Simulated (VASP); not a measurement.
# LuAg3 (Fm-3m) in VASP: further runs, part 2 of 2

VASP 6.6.1. Earlier steps stand in the parts before.

**3. Single point, LDA**

Contents of INCAR:

```
PREC = Accurate ; ENCUT = 520
EDIFF = 1E-6 ; ISMEAR = -1
SIGMA = 0.1 ; LREAL = F
LASPH = T ; NELM = 60
ALGO = Normal ; ISIF = 2
LWAVE = F ; LCHARG = F
GGA = CA ; NBANDS = 37
```

Contents of KPOINTS:

```
Automatic mesh
0
Gamma
  6 6 6
```

Contents of POSCAR:

```
LuAg3
1.0
    0.0000000000      3.3815912300      3.3815912300
    3.3815912300      0.0000000000      3.3815912300
    3.3815912300      3.3815912300      0.0000000000
Lu Ag
1 3
Direct
    0.0000000000      0.0000000000      0.0000000000
    0.2500000007      0.2500000007      0.2500000007
    0.7500000007      0.7500000007      0.7500000007
    0.5000000000      0.5000000000      0.5000000000
```

Potentials or basis: VASP PAW PBE potentials, release 64 (Lu, Ag).

Run with:

```bash
> cat potpaw_PBE.64/Lu/POTCAR potpaw_PBE.64/Ag/POTCAR > POTCAR
> mpirun -np 1 vasp_std > vasp.out
```

OUTCAR:

```text
PREC = Accurate
   ENCUT = 520
   EDIFF = 1E-6
   ISMEAR = -1
   LREAL = F
   LASPH = T
   NELM = 60
   ISIF = 2
   GGA = CA

 ion  position               nearest neighbor table
   1  0.000  0.000  0.000-   3 2.93   2 2.93   2 2.93   2 2.93   3 2.93   3 2.93   3 2.93   2 2.93
                             4 3.38   4 3.38   4 3.38   4 3.38   4 3.38   4 3.38
   2  0.250  0.250  0.250-   4 2.93   1 2.93   1 2.93   1 2.93   4 2.93   4 2.93   4 2.93   1 2.93
                             3 3.38   3 3.38   3 3.38   3 3.38   3 3.38   3 3.38
   3  0.750  0.750  0.750-   1 2.93   4 2.93   4 2.93   4 2.93   1 2.93   1 2.93   1 2.93   4 2.93
                             2 3.38   2 3.38   2 3.38   2 3.38   2 3.38   2 3.38
   4  0.500  0.500  0.500-   2 2.93   3 2.93   3 2.93   3 2.93   2 2.93   2 2.93   2 2.93   3 2.93
                             1 3.38   1 3.38   1 3.38   1 3.38   1 3.38   1 3.38

  LATTYP: Found a face centered cubic cell.
 ALAT       =     6.7631824600

  Lattice vectors:

 A1 = (   0.0000000000,   3.3815912300,   3.3815912300)
 A2 = (   3.3815912300,   0.0000000000,   3.3815912300)
 A3 = (   3.3815912300,   3.3815912300,   0.0000000000)

Analysis of symmetry for initial positions (statically):
=====================================================================
 Subroutine PRICEL returns:
 Original cell was already a primitive cell.

 Routine SETGRP: Setting up the symmetry group for a
 face centered cubic supercell.

 Subroutine GETGRP returns: Found 48 space group operations
 (whereof 48 operations were pure point group operations)
 out of a pool of 48 trial point group operations.

The static configuration has the point symmetry O_h .

Analysis of symmetry for dynamics (positions and initial velocities):
=====================================================================
 Subroutine PRICEL returns:
 Original cell was already a primitive cell.

 Routine SETGRP: Setting up the symmetry group for a
 face centered cubic supercell.

 Subroutine GETGRP returns: Found 48 space group operations
 (whereof 48 operations were pure point group operations)
 out of a pool of 48 trial point group operations.

The dynamic configuration has the point symmetry O_h .

 Subroutine INISYM returns: Found 48 space group operations
 (whereof 48 operations are pure point group operations),
 and found     1 'primitive' translations

----------------------------------------------------------------------------------------

                                     Primitive cell

  volume of cell :      77.3381

  direct lattice vectors                    reciprocal lattice vectors
     0.000000000  3.381591230  3.381591230    -0.147859385  0.147859385  0.147859385
     3.381591230  0.000000000  3.381591230     0.147859385 -0.147859385  0.147859385
     3.381591230  3.381591230  0.000000000     0.147859385  0.147859385 -0.147859385

  length of vectors
     4.782292180  4.782292180  4.782292180     0.256099967  0.256099967  0.256099967

  position of ions in fractional coordinates (direct lattice)
     0.000000000  0.000000000  0.000000000
     0.250000001  0.250000001  0.250000001
     0.750000001  0.750000001  0.750000001
     0.500000000  0.500000000  0.500000000

  ion indices of the primitive-cell ions
   primitive index   ion index
                 1           1
[... 26 lines left out ...]
 ===========================================

 Found     16 irreducible k-points:

 Following reciprocal coordinates:
            Coordinates               Weight
  0.000000  0.000000  0.000000      1.000000
  0.166667  0.000000  0.000000      8.000000
  0.333333  0.000000  0.000000      8.000000
  0.500000  0.000000  0.000000      4.000000
  0.166667  0.166667  0.000000      6.000000
  0.333333  0.166667  0.000000     24.000000
[... 8 lines left out ...]
 -0.333333  0.333333  0.166667     24.000000
 -0.333333  0.500000  0.166667     12.000000
   k-points           NKPTS =     16   k-points in BZ     NKDIM =     16   number of bands    NBANDS=     37
   number of dos      NEDOS =    301   number of ions     NIONS =      4
   total plane-waves  NPLWV =  46656
   dimension x,y,z NGX =    36 NGY =   36 NGZ =   36
   dimension x,y,z NGXF=    72 NGYF=   72 NGZF=   72
   ions per type =               1   3
   NGX,Y,Z   is equivalent  to a cutoff of  12.51, 12.51, 12.51 a.u.
   NGXF,Y,Z  is equivalent  to a cutoff of  25.03, 25.03, 25.03 a.u.
 SYSTEM =  unknown system
   PREC   = accura    normal or accurate (medium, high low for compatibility)
   ISTART =      0    job   : 0-new  1-cont  2-samecut
   ICHARG =      2    charge: 1-file 2-atom 10-const
   ISPIN  =      1    spin polarized calculation?
   LNONCOLLINEAR =      F non collinear calculations
   LSORBIT =      F    spin-orbit coupling
   LASPH  =      T    aspherical Exc in radial PAW
   ENCUT  =  520.0 eV  38.22 Ry    6.18 a.u.   8.89  8.89  8.89*2*pi/ulx,y,z
   NELM   =     60;   NELMIN=  2; NELMDL= -5     # of ELM steps
   EDIFF  = 0.1E-05   stopping-criterion for ELM
   LREAL  =      F    real-space projection
   EDIFFG = 0.1E-04   stopping-criterion for IOM
   NSW    =      0    number of steps for IOM
   IBRION =     -1    ionic relax: 0-MD 1-quasi-New 2-CG
   NFREE  =      0    steps in history (QN), initial steepest desc. (CG)
   ISIF   =      2    stress and relaxation
   ISYM   =      2    0-nonsym 1-usesym 2-fastsym
   POTIM  = 0.5000    time-step for ionic-motion
   TEBEG  =    0.0;   TEEND  =   0.0 temperature during run
   PSTRESS=    0.0 pullay stress
   NELECT =      58.0000    total number of electrons
   NUPDOWN=      -1.0000    fix difference up-down
   EMIN   =  10.00;   EMAX   =-10.00  energy-range for DOS
   EFERMI =   0.00;   METHOD = LEGACY
   ISMEAR =    -1;   SIGMA  =   0.10  broadening in eV -4-tet -1-fermi 0-gaus
   EFERMI_NEDOS =   21; number of points for ismear=-14 and -15
   IALGO  =     38    algorithm
   IMIX   =      4    mixing-type and parameters
     AMIX     =   0.40;   BMIX     =  1.00
     AMIX_MAG =   1.60;   BMIX_MAG =  1.00
  volume/ion in A,a.u.               =      19.33       130.48
  Fermi-wavevector in a.u.,A,eV,Ry     =   1.487372  2.810726 30.099852  2.212277
  Thomas-Fermi vector in A             =   2.600541
   LORBIT       =      0    0 simple, 1 ext, 2 COOP (PROOUT), +10 PAW based schemes
   GGA     = CA    functional components
   LHFCALC =     F    Hartree Fock is set to
   AEXX    =    0.0000 exact exchange contribution
   IVDW    =     0    specifies the selected vdW correction
   LEPSILON=     F    determine dielectric tensor
   LRPA    =     F    only Hartree local field effects (RPA)
 non-spin polarized calculation
  energy-cutoff  :      520.00
  volume of cell :       77.34
 maximum number of plane-waves:      2100
   NGX = 17   NGY = 17   NGZ = 17

 number of electron      57.9999986 magnetization

 Free energy of the ion-electron system (eV)
  ---------------------------------------------------
  ext. energy  EPLUGINS =         0.00000000
  ---------------------------------------------------
  free energy    TOTEN  =       -17.43821211 eV

  energy without entropy =      -17.37005096  energy(sigma->0) =      -17.40413153

 E-fermi :   6.4184     XC(G=0): -12.2370

 val. band max:        6.3970972478   @ k =   0.3333   0.3333   0.0000
 cond. band min:       6.4331495772   @ k =   0.5000   0.5000   0.0000
 fundamental gap:      0.0360523294
 Fermi energy:         6.4184162701

 k-point     1 :       0.0000    0.0000    0.0000
  band No.  band energies     occupation
      1     -49.8816      2.00000
      2     -20.7549      2.00000
      3     -20.7549      2.00000
      4     -20.7549      2.00000
      5      -1.1969      2.00000
      6       0.2666      2.00000
[... 629 lines left out ...]
     36      13.0872      0.00000
     37      14.9456      0.00000

------------------------ aborting loop because EDIFF is reached ----------------------------------------

  FORCE on cell =-STRESS in cart. coord.  units (eV):
  Direction    XX          YY          ZZ          XY          YZ          ZX
  --------------------------------------------------------------------------------------
  -------------------------------------------------------------------------------------
  Total       -2.8881776     -2.8881776     -2.8881776      0.0000000      0.0000000     -0.0000000
  in kB      -59.8330518    -59.8330518    -59.8330518      0.0000000      0.0000000     -0.0000000
  external PRESSURE =     -59.8330518 kB  Pullay stress =       0.0000000 kB

 VOLUME and BASIS-vectors are now :
 -----------------------------------------------------------------------------
  energy-cutoff  :      520.00
  volume of cell :       77.34
      direct lattice vectors                 reciprocal lattice vectors
     0.000000000  3.381591230  3.381591230    -0.147859385  0.147859385  0.147859385
     3.381591230  0.000000000  3.381591230     0.147859385 -0.147859385  0.147859385
     3.381591230  3.381591230  0.000000000     0.147859385  0.147859385 -0.147859385

 POSITION                                       TOTAL-FORCE (eV/Angst)
 -----------------------------------------------------------------------------------
      0.00000      0.00000      0.00000        -0.000000      0.000000      0.000000
      1.69080      1.69080      1.69080         0.000000      0.000000      0.000000
      5.07239      5.07239      5.07239        -0.000000     -0.000000     -0.000000
      3.38159      3.38159      3.38159        -0.000000     -0.000000      0.000000
 -----------------------------------------------------------------------------------
    total drift:                               -0.000002     -0.000002     -0.000002

  FREE ENERGIE OF THE ION-ELECTRON SYSTEM (eV)
  ---------------------------------------------------
  free  energy   TOTEN  =       -17.4382121124 eV

  energy  without entropy=      -17.3700509565  energy(sigma->0) =      -17.40413153
```

stdout:

```text
POSCAR found type information on POSCAR LuAg
 POSCAR found :  2 types and       4 ions
 scaLAPACK will be used
 -----------------------------------------------------------------------------
|                                                                             |
|                                                                             |
|     You enforced a specific xc type in the INCAR file but a different       |
|     I HOPE YOU KNOW WHAT YOU ARE DOING!                                     |
|                                                                             |
 -----------------------------------------------------------------------------

 LDA part: xc-table for (Slater(with rela. corr.)+CA(PZ))
 , standard interpolation
 POSCAR, INCAR and KPOINTS ok, starting setup
 FFT: planning ... GRIDC
 FFT: planning ... GRID_SOFT
 FFT: planning ... GRID
 WAVECAR not read
 entering main loop
```

It took 76 s on 1 thread of AMD EPYC 7R13, shared host; peak memory 0.17 GiB.

Results:

```yaml
Free_energy: -17.4382 eV
Pressure: -6.0 GPa
Band_gap_on_the_k_mesh: zero (bands 29 and 30 overlap by 2.10 eV)
```

Levels at points of the mesh, in eV from the Fermi level:
```csv
k point,band 26,band 27,band 28,band 29,band 30,band 31,band 32,band 33
"(0.00, 0.00, 0.00)",-3.95,-3.95,0.83,0.83,0.83,3.36,3.36,3.77
"(0.50, 0.00, 0.00)",-3.76,-3.76,-2.84,0.41,0.41,2.19,2.96,2.96
"(0.50, 0.50, 0.00)",-3.84,-3.03,-2.40,-0.34,0.01,0.01,2.93,3.02
```

Caveat: the cell stands under tension; the PAW data sets were made with another functional, which shifts forces and pressure a little; spin-orbit coupling is left out, which moves the levels of the heavy elements.

The gap in the log of VASP goes by the Fermi energy; the results here count the filled bands.